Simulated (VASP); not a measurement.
# SrFeO3: accuracy against cost in the smearing and precision settings

Aim: find what the smearing and precision settings change for SrFeO3, and what they cost. The series runs use PBEsol. The smearing tried: ISMEAR = -1, SIGMA = 0.01; ISMEAR = -1, SIGMA = 0.05; ISMEAR = -1, SIGMA = 0.1; ISMEAR = -1, SIGMA = 0.2; ISMEAR = -1, SIGMA = 0.5; ISMEAR = 2, SIGMA = 0.01; ISMEAR = 2, SIGMA = 0.05; ISMEAR = 2, SIGMA = 0.1; ISMEAR = 2, SIGMA = 0.2; ISMEAR = 2, SIGMA = 0.5; ISMEAR = -5. The precision settings tried: PREC = Low; PREC = Medium; PREC = Normal; PREC = Single; PREC = Accurate; LREAL = Auto; ADDGRID = .TRUE.; LASPH = .FALSE.. The start is a computed cell from the Materials Project.

Program: VASP 6.6.1. Level of theory: PBEsol, spin-polarised from a ferromagnetic start (one magnetic atom a cell); plane waves and PAW (Sr_sv, Fe, O). Results are calculated unless marked as measured.

### 1. Starting point

Symmetry: Pm-3m, No. 221, cubic system. The conventional cell has a = 3.829 Å, b = 3.829 Å, c = 3.829 Å, α = 90.00°, β = 90.00°, γ = 90.00°. Nearest to Sr lie 12 O at 2.71 Å. Fe has 6 O at 1.91 Å nearest. Nearest to O lie 2 Fe at 1.91 Å and 4 Sr at 2.71 Å. Farther neighbours and most contacts between anions are not listed.

As a file:

```xyz
5
Lattice="3.8288 0.0000 0.0000 0.0000 3.8288 0.0000 0.0000 0.0000 3.8288" Properties=species:S:1:pos:R:3 pbc="T T T"
Sr    0.0000    0.0000    0.0000
Fe    1.9144    1.9144    1.9144
O     0.0000    1.9144    1.9144
O     1.9144    0.0000    1.9144
O     1.9144    1.9144    0.0000
```

### 2. Smearing: ISMEAR = -1, SIGMA = 0.01

Smearing steadies the sum over the Fermi surface at the price of an entropy term. PBEsol restores the gradient expansion of exchange and is tuned for the cells of solids.

File INCAR:

```
SYSTEM = SrFeO3
PREC = Accurate
ENCUT = 520
EDIFF = 1E-06
NELM = 100
ISMEAR = -1
SIGMA = 0.01
LREAL = .FALSE.
ALGO = Normal
GGA = PS
NBANDS = 28
ISPIN = 2
MAGMOM = 0 3 0 0 0
LASPH = .TRUE.
LMAXMIX = 4
LORBIT = 11
LWAVE = .FALSE.
LCHARG = .FALSE.
KPAR = 4
ISIF = 2
```

File POSCAR:

```
SrFeO3
1.0
    3.8288137933      0.0000000000      0.0000000000
    0.0000000000      3.8288137933      0.0000000000
    0.0000000000      0.0000000000      3.8288137933
Sr Fe O
1 1 3
Direct
    0.0000000000      0.0000000000      0.0000000000
    0.5000000000      0.5000000000      0.5000000000
    0.0000000000      0.5000000000      0.5000000000
    0.5000000000      0.0000000000      0.5000000000
    0.5000000000      0.5000000000      0.0000000000
```

File KPOINTS:

```
Automatic mesh
0
Gamma
6 6 6
0 0 0
```

The projector-augmented-wave data sets are Sr_sv, Fe and O (PBE family, release 64).

Run with:

```
mpirun -np 4 vasp_std
```

Log:

```text
[banner, memory and clock lines left out]
running    4 mpi-ranks, on    1 nodes
 distrk:  each k-point on    1 cores,    4 groups
 distr:  one band on    1 cores,    1 groups

 POSCAR found type information on POSCAR SrFeO
 POSCAR found :  3 types and       5 ions
|                                                                             |
|               ----> ADVICE to this user running VASP <----                  |
|                                                                             |
|     You enforced a specific xc type in the INCAR file but a different       |
|     [... a line on the potential file left out ...]
|     I HOPE YOU KNOW WHAT YOU ARE DOING!                                     |
|                                                                             |

 LDA part: xc-table for (Slater+PW92), standard interpolation
 POSCAR, INCAR and KPOINTS ok, starting setup
 FFT: planning ... GRIDC
 FFT: planning ... GRID_SOFT
 FFT: planning ... GRID
 WAVECAR not read
 entering main loop
       N       E                     dE             d eps       ncg     rms          rms(c)
DAV:   1     0.314757153131E+03    0.31476E+03   -0.17917E+04  2240   0.139E+03
DAV:   2    -0.159033154641E+02   -0.33066E+03   -0.30542E+03  2388   0.353E+02
DAV:   3    -0.467684909638E+02   -0.30865E+02   -0.30138E+02  2832   0.119E+02
DAV:   4    -0.477863153962E+02   -0.10178E+01   -0.10124E+01  3432   0.199E+01
DAV:   5    -0.478088421083E+02   -0.22527E-01   -0.22511E-01  2736   0.241E+00    0.335E+01
DAV:   6    -0.508944290829E+02   -0.30856E+01   -0.61134E+01  2920   0.971E+01    0.644E+01
DAV:   7    -0.374332970539E+02    0.13461E+02   -0.36424E+01  2500   0.115E+02    0.163E+01
DAV:   8    -0.366438613441E+02    0.78944E+00   -0.41827E+00  3196   0.256E+01    0.619E+00
DAV:   9    -0.366625152036E+02   -0.18654E-01   -0.33709E-01  3384   0.656E+00    0.309E+00
DAV:  10    -0.366574274909E+02    0.50877E-02   -0.23825E-02  2724   0.124E+00    0.109E+00
DAV:  11    -0.366569491738E+02    0.47832E-03   -0.18121E-03  3156   0.514E-01    0.594E-01
DAV:  12    -0.366566810442E+02    0.26813E-03   -0.32693E-04  3384   0.264E-01    0.352E-01
DAV:  13    -0.366563990957E+02    0.28195E-03   -0.47133E-04  2836   0.386E-01    0.105E-01
DAV:  14    -0.366564238033E+02   -0.24708E-04   -0.66095E-05  3176   0.103E-01    0.530E-02
DAV:  15    -0.366564361532E+02   -0.12350E-04   -0.98634E-06  2992   0.369E-02    0.631E-02
DAV:  16    -0.366564420675E+02   -0.59143E-05   -0.45303E-06  2476   0.413E-02    0.563E-02
DAV:  17    -0.366564482027E+02   -0.61352E-05   -0.58763E-06  2644   0.385E-02    0.485E-02
DAV:  18    -0.366564565670E+02   -0.83643E-05   -0.13867E-05  2768   0.615E-02    0.328E-02
DAV:  19    -0.366564630097E+02   -0.64427E-05   -0.36676E-05  2764   0.103E-01    0.898E-03
DAV:  20    -0.366564639747E+02   -0.96499E-06   -0.63134E-06  2476   0.195E-02
   1 F= -.36656464E+02 E0= -.36655722E+02  d E =-.148387E-02  mag=     3.3071
```

Run time: 34 s. Hardware: 4 MPI ranks of AMD EPYC 7R43, shared host; peak memory 0.66 GiB; 1.9 min of CPU time.

Lines that name or quote the potential files are left out of all logs, and their timing lines are given in words.

Parts of OUTCAR (step 2):

```text
ion  position               nearest neighbor table
   1  0.000  0.000  0.000-   3 2.71   4 2.71   5 2.71   3 2.71   4 2.71   3 2.71   5 2.71   3 2.71
                             4 2.71   5 2.71   4 2.71   5 2.71   2 3.32   2 3.32   2 3.32   2 3.32
   2  0.500  0.500  0.500-   3 1.91   4 1.91   5 1.91   5 1.91   4 1.91   3 1.91   1 3.32   1 3.32
                             1 3.32   1 3.32   1 3.32   1 3.32   1 3.32   1 3.32
   3  0.000  0.500  0.500-   2 1.91   2 1.91   1 2.71   1 2.71   1 2.71   1 2.71
   4  0.500  0.000  0.500-   2 1.91   2 1.91   1 2.71   1 2.71   1 2.71   1 2.71
   5  0.500  0.500  0.000-   2 1.91   2 1.91   1 2.71   1 2.71   1 2.71   1 2.71

  LATTYP: Found a simple cubic cell.
 ALAT       =     3.8288137933

 Subroutine GETGRP returns: Found 48 space group operations
 (whereof 48 operations were pure point group operations)

The static configuration has the point symmetry O_h .

 Found     20 irreducible k-points:

   k-points           NKPTS =     20   k-points in BZ     NKDIM =     20   number of bands    NBANDS=     28

   dimension x,y,z NGX =    28 NGY =   28 NGZ =   28
   dimension x,y,z NGXF=    56 NGYF=   56 NGZF=   56

   ENCUT  =  520.0 eV  38.22 Ry    6.18 a.u.   7.12  7.12  7.12*2*pi/ulx,y,z

   NELECT =      36.0000    total number of electrons

 k-points in reciprocal lattice and weights: Automatic mesh
   0.00000000  0.00000000  0.00000000       0.005
   0.16666667  0.00000000  0.00000000       0.028
   0.33333333  0.00000000  0.00000000       0.028
   0.50000000  0.00000000  0.00000000       0.014
   0.16666667  0.16666667  0.00000000       0.056
   0.33333333  0.16666667  0.00000000       0.111
   0.50000000  0.16666667  0.00000000       0.056
   0.33333333  0.33333333  0.00000000       0.056
   0.50000000  0.33333333  0.00000000       0.056
[...]
0.50000000  0.50000000  0.33333333       0.028
   0.50000000  0.50000000  0.50000000       0.005

 average (electrostatic) potential at core
       1 -34.8774       2 -46.9157       3 -70.9133       4 -70.9133       5 -70.9133

 E-fermi :   3.6561

 spin component 1
 k-point     1 :       0.0000    0.0000    0.0000
  band No.  band energies     occupation
    ...
     17       1.6601      1.00000
     18       1.6601      1.00000
     19       2.4305      1.00000
     20       2.4305      1.00000
     21       2.4305      1.00000
     22       8.6041      0.00000
     23       8.6041      0.00000
     24       9.6445      0.00000
     25      11.3676      0.00000
     26      11.3676      0.00000
    ...

 k-point     2 :       0.1667    0.0000    0.0000
  band No.  band energies     occupation
    ...
     17       1.8135      1.00000
     18       1.8135      1.00000
     19       2.4616      1.00000
     20       2.4616      1.00000
     21       3.0651      1.00000
     22       9.0822      0.00000
     23       9.0978      0.00000
     24      10.2931      0.00000
     25      11.4088      0.00000
     26      11.7528      0.00000
    ...

 k-point     3 :       0.3333    0.0000    0.0000
  band No.  band energies     occupation
    ...
     16       1.5206      1.00000
     17       1.9076      1.00000
     18       1.9076      1.00000
     19       2.6488      1.00000
     20       2.6488      1.00000
     21       3.8914      0.00000
     22      10.0842      0.00000
     23      10.1902      0.00000
     24      11.4960      0.00000
     25      11.9228      0.00000
    ...

 k-point     4 :       0.5000    0.0000    0.0000
  band No.  band energies     occupation
    ...
     16       1.5207      1.00000
     17       1.9036      1.00000
     18       1.9036      1.00000
     19       2.7733      1.00000
     20       2.7733      1.00000
     21       4.2071      0.00000
     22      10.5933      0.00000
     23      10.8394      0.00000
     24      11.5425      0.00000
     25      12.9974      0.00000
    ...

 k-point     5 :       0.1667    0.1667    0.0000
  band No.  band energies     occupation
    ...
     16       1.7485      1.00000
     17       1.7583      1.00000
     18       1.9734      1.00000
     19       2.4333      1.00000
     20       2.4459      1.00000
     21       3.6865      0.04530
     22       9.4487      0.00000
     23       9.5650      0.00000
     24      10.7117      0.00000
     25      11.7854      0.00000
    ...

 k-point     6 :       0.3333    0.1667    0.0000
  band No.  band energies     occupation
    ...
     16       1.4341      1.00000
     17       2.0805      1.00000
     18       2.2997      1.00000
     19       2.5635      1.00000
     20       2.5741      1.00000
     21       4.4991      0.00000
     22      10.2980      0.00000
     23      10.6621      0.00000
     24      11.7763      0.00000
     25      11.8609      0.00000
    ...

  Total       -1.7878529     -1.7878529     -1.7878529      0.0000000      0.0000000     -0.0000000
  in kB      -51.0328269    -51.0328269    -51.0328269      0.0000000      0.0000000     -0.0000000
  external PRESSURE =     -51.0328269 kB  Pullay stress =       0.0000000 kB

  energy-cutoff  :      520.00
  volume of cell :       56.13
      direct lattice vectors                 reciprocal lattice vectors
     3.828813793  0.000000000  0.000000000     0.261177496  0.000000000  0.000000000
     0.000000000  3.828813793  0.000000000     0.000000000  0.261177496  0.000000000
     0.000000000  0.000000000  3.828813793     0.000000000  0.000000000  0.261177496

 POSITION                                       TOTAL-FORCE (eV/Angst)
 -----------------------------------------------------------------------------------
      0.00000      0.00000      0.00000         0.000000      0.000000      0.000000
      1.91441      1.91441      1.91441         0.000000      0.000000      0.000000
      0.00000      1.91441      1.91441         0.000000      0.000000      0.000000
      1.91441      0.00000      1.91441         0.000000      0.000000      0.000000
      1.91441      1.91441      0.00000         0.000000      0.000000      0.000000
 -----------------------------------------------------------------------------------
    total drift:                                0.000000      0.000000      0.000000

  FREE ENERGIE OF THE ION-ELECTRON SYSTEM (eV)
  ---------------------------------------------------
  free  energy   TOTEN  =       -36.6564639747 eV

  energy  without entropy=      -36.6549801001  energy(sigma->0) =      -36.65572204

 total charge
# of ion       s       p       d       tot
------------------------------------------
    1        1.999   5.766   0.220   7.985
    2        0.430   0.699   6.055   7.184
    3        1.562   3.408   0.000   4.970
    4        1.562   3.408   0.000   4.970
    5        1.562   3.408   0.000   4.970
--------------------------------------------------
tot          7.114  16.690   6.276  30.080

 magnetization (x)
# of ion       s       p       d       tot
------------------------------------------
    1        0.002   0.005   0.006   0.012
    2        0.013   0.009   2.680   2.702
    3        0.010   0.129   0.000   0.139
    4        0.010   0.129   0.000   0.139
    5        0.010   0.129   0.000   0.139
--------------------------------------------------
tot          0.044   0.402   2.686   3.131

[... 6 further parts left out ...]
```

The cell holds one magnetic atom, so no antiferromagnetic order fits into it. Experiment finds antiferromagnetic order in this phase (below 133 K, arxiv:1207.0921), so this ferromagnetic run describes another state. The k-mesh is coarse for a metal. The PAW data sets were made with PBE, which is usual practice but a small mismatch for other functionals. Oxides and halides of Fe are often magnetic insulators, and a metal at this level, without U or exact exchange, may be an artefact.

This step gave:

- SCF cycles: 20
- electrons: 36
- bands: 28
- irreducible k-points: 20
- symmetry operations: 48
- free energy (TOTEN): -36.66 eV
- energy at zero smearing: -36.66 eV
- Fermi energy: 3.656 eV
- pressure: -5.103 GPa
- moment of the cell, from the last line of the log: 3.307 μB
- metallic: yes

Spin moment in the PAW sphere by atom:

| atom | spin moment in the PAW sphere (μB) |
| --- | --- |
| Sr1 | 0.01 |
| Fe2 | 2.70 |
| O3 | 0.14 |
| O4 | 0.14 |
| O5 | 0.14 |

The series starts at -7.3311 eV an atom and -5.10 GPa, after 20 cycles in 34 s. The entropy term T·S comes to 0.30 meV an atom in size.

### 3. Smearing: ISMEAR = -1, SIGMA = 0.05

INCAR: that of step 2 with these lines changed.

```diff
@@ -6,3 +6,3 @@
 ISMEAR = -1
-SIGMA = 0.01
+SIGMA = 0.05
 LREAL = .FALSE.
```

POSCAR is that of step 2.

KPOINTS is that of step 2.

Run with:

```
mpirun -np 4 vasp_std
```

Log:

```text
[banner, memory and clock lines left out]
running    4 mpi-ranks, on    1 nodes
[...]
[... a notice as in an earlier step ...]

 LDA part: xc-table for (Slater+PW92), standard interpolation
 POSCAR, INCAR and KPOINTS ok, starting setup
[...]
entering main loop
       N       E                     dE             d eps       ncg     rms          rms(c)
DAV:   1     0.314751720152E+03    0.31475E+03   -0.17917E+04  2240   0.139E+03
DAV:   2    -0.159119141727E+02   -0.33066E+03   -0.30544E+03  2388   0.353E+02
DAV:   3    -0.467812516596E+02   -0.30869E+02   -0.30115E+02  2832   0.119E+02
DAV:   4    -0.477986876451E+02   -0.10174E+01   -0.10121E+01  3432   0.199E+01
[...]
DAV:  14    -0.366687348725E+02   -0.39213E-04   -0.14293E-04  3344   0.149E-01    0.549E-02
DAV:  15    -0.366687306777E+02    0.41949E-05   -0.15004E-05  3180   0.729E-02    0.305E-02
DAV:  16    -0.366687304357E+02    0.24198E-06   -0.24924E-06  2072   0.173E-02
   1 F= -.36668730E+02 E0= -.36658272E+02  d E =-.209173E-01  mag=     3.3530
```

It took 32 s on 4 MPI ranks; peak memory 0.68 GiB; 99 s of CPU time.

From OUTCAR (step 3):

```text
  Total       -1.7381670     -1.7381670     -1.7381670     -0.0000000      0.0000000      0.0000000
  in kB      -49.6145839    -49.6145839    -49.6145839     -0.0000000      0.0000000      0.0000000
  external PRESSURE =     -49.6145839 kB  Pullay stress =       0.0000000 kB

  FREE ENERGIE OF THE ION-ELECTRON SYSTEM (eV)
  ---------------------------------------------------
  free  energy   TOTEN  =       -36.6687304357 eV

  energy  without entropy=      -36.6478131342  energy(sigma->0) =      -36.65827178

 magnetization (x)
# of ion       s       p       d       tot
------------------------------------------
    1        0.002   0.005   0.006   0.012
    2        0.013   0.010   2.704   2.727
    3        0.010   0.135   0.000   0.145
    4        0.010   0.135   0.000   0.145
    5        0.010   0.135   0.000   0.145
--------------------------------------------------
tot          0.044   0.421   2.710   3.174

[... 3 parts as in an earlier step ...]

[... 1 further part left out ...]
[key lines of the parts left out:]
E-fermi :   3.6682
```

Against the run before the energy at zero width moves by -0.51 meV an atom and the pressure by +0.14 GPa, after 16 cycles in 32 s. The entropy term T·S comes to 4.18 meV an atom in size.

### 4. Smearing: ISMEAR = -1, SIGMA = 0.1

INCAR: that of step 3 with these lines changed.

```diff
@@ -6,3 +6,3 @@
 ISMEAR = -1
-SIGMA = 0.05
+SIGMA = 0.1
 LREAL = .FALSE.
```

POSCAR is that of step 3.

KPOINTS is that of step 3.

Run with:

```
mpirun -np 4 vasp_std
```

Log:

```text
[... set-up lines as in an earlier step ...]
 entering main loop
       N       E                     dE             d eps       ncg     rms          rms(c)
DAV:   1     0.314735925280E+03    0.31474E+03   -0.17917E+04  2240   0.139E+03
DAV:   2    -0.159352421413E+02   -0.33067E+03   -0.30543E+03  2388   0.353E+02
DAV:   3    -0.468101789435E+02   -0.30875E+02   -0.30106E+02  2832   0.119E+02
DAV:   4    -0.478277461074E+02   -0.10176E+01   -0.10121E+01  3432   0.199E+01
[...]
DAV:  14    -0.366954643586E+02   -0.41918E-04   -0.10735E-04  3136   0.780E-02    0.678E-02
DAV:  15    -0.366954550963E+02    0.92622E-05   -0.11499E-05  3188   0.756E-02    0.391E-02
DAV:  16    -0.366954544375E+02    0.65878E-06   -0.70292E-06  3012   0.400E-02
   1 F= -.36695454E+02 E0= -.36663528E+02  d E =-.638521E-01  mag=     3.3125
```

It took 30 s on 4 MPI ranks; peak memory 0.66 GiB; 96 s of CPU time.

Parts of OUTCAR (step 4):

```text
  Total       -1.7682345     -1.7682345     -1.7682345      0.0000000     -0.0000000      0.0000000
  in kB      -50.4728362    -50.4728362    -50.4728362      0.0000000     -0.0000000      0.0000000
  external PRESSURE =     -50.4728362 kB  Pullay stress =       0.0000000 kB

  FREE ENERGIE OF THE ION-ELECTRON SYSTEM (eV)
  ---------------------------------------------------
  free  energy   TOTEN  =       -36.6954544375 eV

  energy  without entropy=      -36.6316023134  energy(sigma->0) =      -36.66352838

 magnetization (x)
# of ion       s       p       d       tot
------------------------------------------
    1        0.002   0.005   0.006   0.012
    2        0.013   0.009   2.679   2.701
    3        0.010   0.131   0.000   0.141
    4        0.010   0.131   0.000   0.141
    5        0.010   0.131   0.000   0.141
--------------------------------------------------
tot          0.043   0.408   2.684   3.136

[... 3 parts as in an earlier step ...]

[... 1 further part left out ...]
[key lines of the parts left out:]
E-fermi :   3.6682
```

Against the run before the energy at zero width moves by -1.05 meV an atom and the pressure by -0.09 GPa, after 16 cycles in 30 s. The entropy term T·S comes to 12.77 meV an atom in size.

### 5. Smearing: ISMEAR = -1, SIGMA = 0.2

INCAR: that of step 4 with these lines changed.

```diff
@@ -6,3 +6,3 @@
 ISMEAR = -1
-SIGMA = 0.1
+SIGMA = 0.2
 LREAL = .FALSE.
```

POSCAR is that of step 4.

KPOINTS is that of step 4.

Run with:

```
mpirun -np 4 vasp_std
```

Log:

```text
[... set-up lines as in an earlier step ...]
 entering main loop
       N       E                     dE             d eps       ncg     rms          rms(c)
DAV:   1     0.314667091591E+03    0.31467E+03   -0.17917E+04  2240   0.139E+03
DAV:   2    -0.160296420945E+02   -0.33070E+03   -0.30539E+03  2388   0.353E+02
DAV:   3    -0.469115013974E+02   -0.30882E+02   -0.30105E+02  2832   0.119E+02
DAV:   4    -0.479305209351E+02   -0.10190E+01   -0.10135E+01  3432   0.199E+01
[...]
DAV:  14    -0.367824567029E+02   -0.11859E-04   -0.69923E-05  2992   0.977E-02    0.722E-02
DAV:  15    -0.367824516691E+02    0.50338E-05   -0.11704E-05  3308   0.624E-02    0.415E-02
DAV:  16    -0.367824513241E+02    0.34494E-06   -0.65470E-06  2904   0.432E-02
   1 F= -.36782451E+02 E0= -.36666310E+02  d E =-.232283E+00  mag=     3.2659
```

Run time: 30 s. Hardware: 4 MPI ranks; peak memory 0.69 GiB; 96 s of CPU time.

Parts of OUTCAR (step 5):

```text
  Total       -1.6858255     -1.6858255     -1.6858255      0.0000000      0.0000000     -0.0000000
  in kB      -48.1205373    -48.1205373    -48.1205373      0.0000000      0.0000000     -0.0000000
  external PRESSURE =     -48.1205373 kB  Pullay stress =       0.0000000 kB

  FREE ENERGIE OF THE ION-ELECTRON SYSTEM (eV)
  ---------------------------------------------------
  free  energy   TOTEN  =       -36.7824513241 eV

  energy  without entropy=      -36.5501681724  energy(sigma->0) =      -36.66630975

 magnetization (x)
# of ion       s       p       d       tot
------------------------------------------
    1        0.001   0.004   0.006   0.012
    2        0.013   0.009   2.644   2.666
    3        0.009   0.129   0.000   0.138
    4        0.009   0.129   0.000   0.138
    5        0.009   0.129   0.000   0.138
--------------------------------------------------
tot          0.043   0.400   2.649   3.092

[... 3 parts as in an earlier step ...]

[... 1 further part left out ...]
[key lines of the parts left out:]
E-fermi :   3.6499
```

Against the run before the energy at zero width moves by -0.56 meV an atom and the pressure by +0.24 GPa, after 16 cycles in 30 s. The entropy term T·S comes to 46.46 meV an atom in size.

(Continued in part 2 of 4.)

[Lines on the potential files, build, host, timing and source positions are cut from VASP's logs without a mark.]

[Logs are printed without paths, hosts, clocks, repeated set-up lines and the standing remarks that a program may print on its own settings, such as how far it seeks lower states.]

[Hosts, paths, dates, database ids (printed as entryN), source tags and the programs' standing remarks are cut or masked in the printed files.]

[A measured line is paired with the nearest computed mode of its activity, which favours agreement.]

[In band tables of VASP the shares of atoms and orbitals are scaled to a sum of 1 inside the atoms' spheres.]
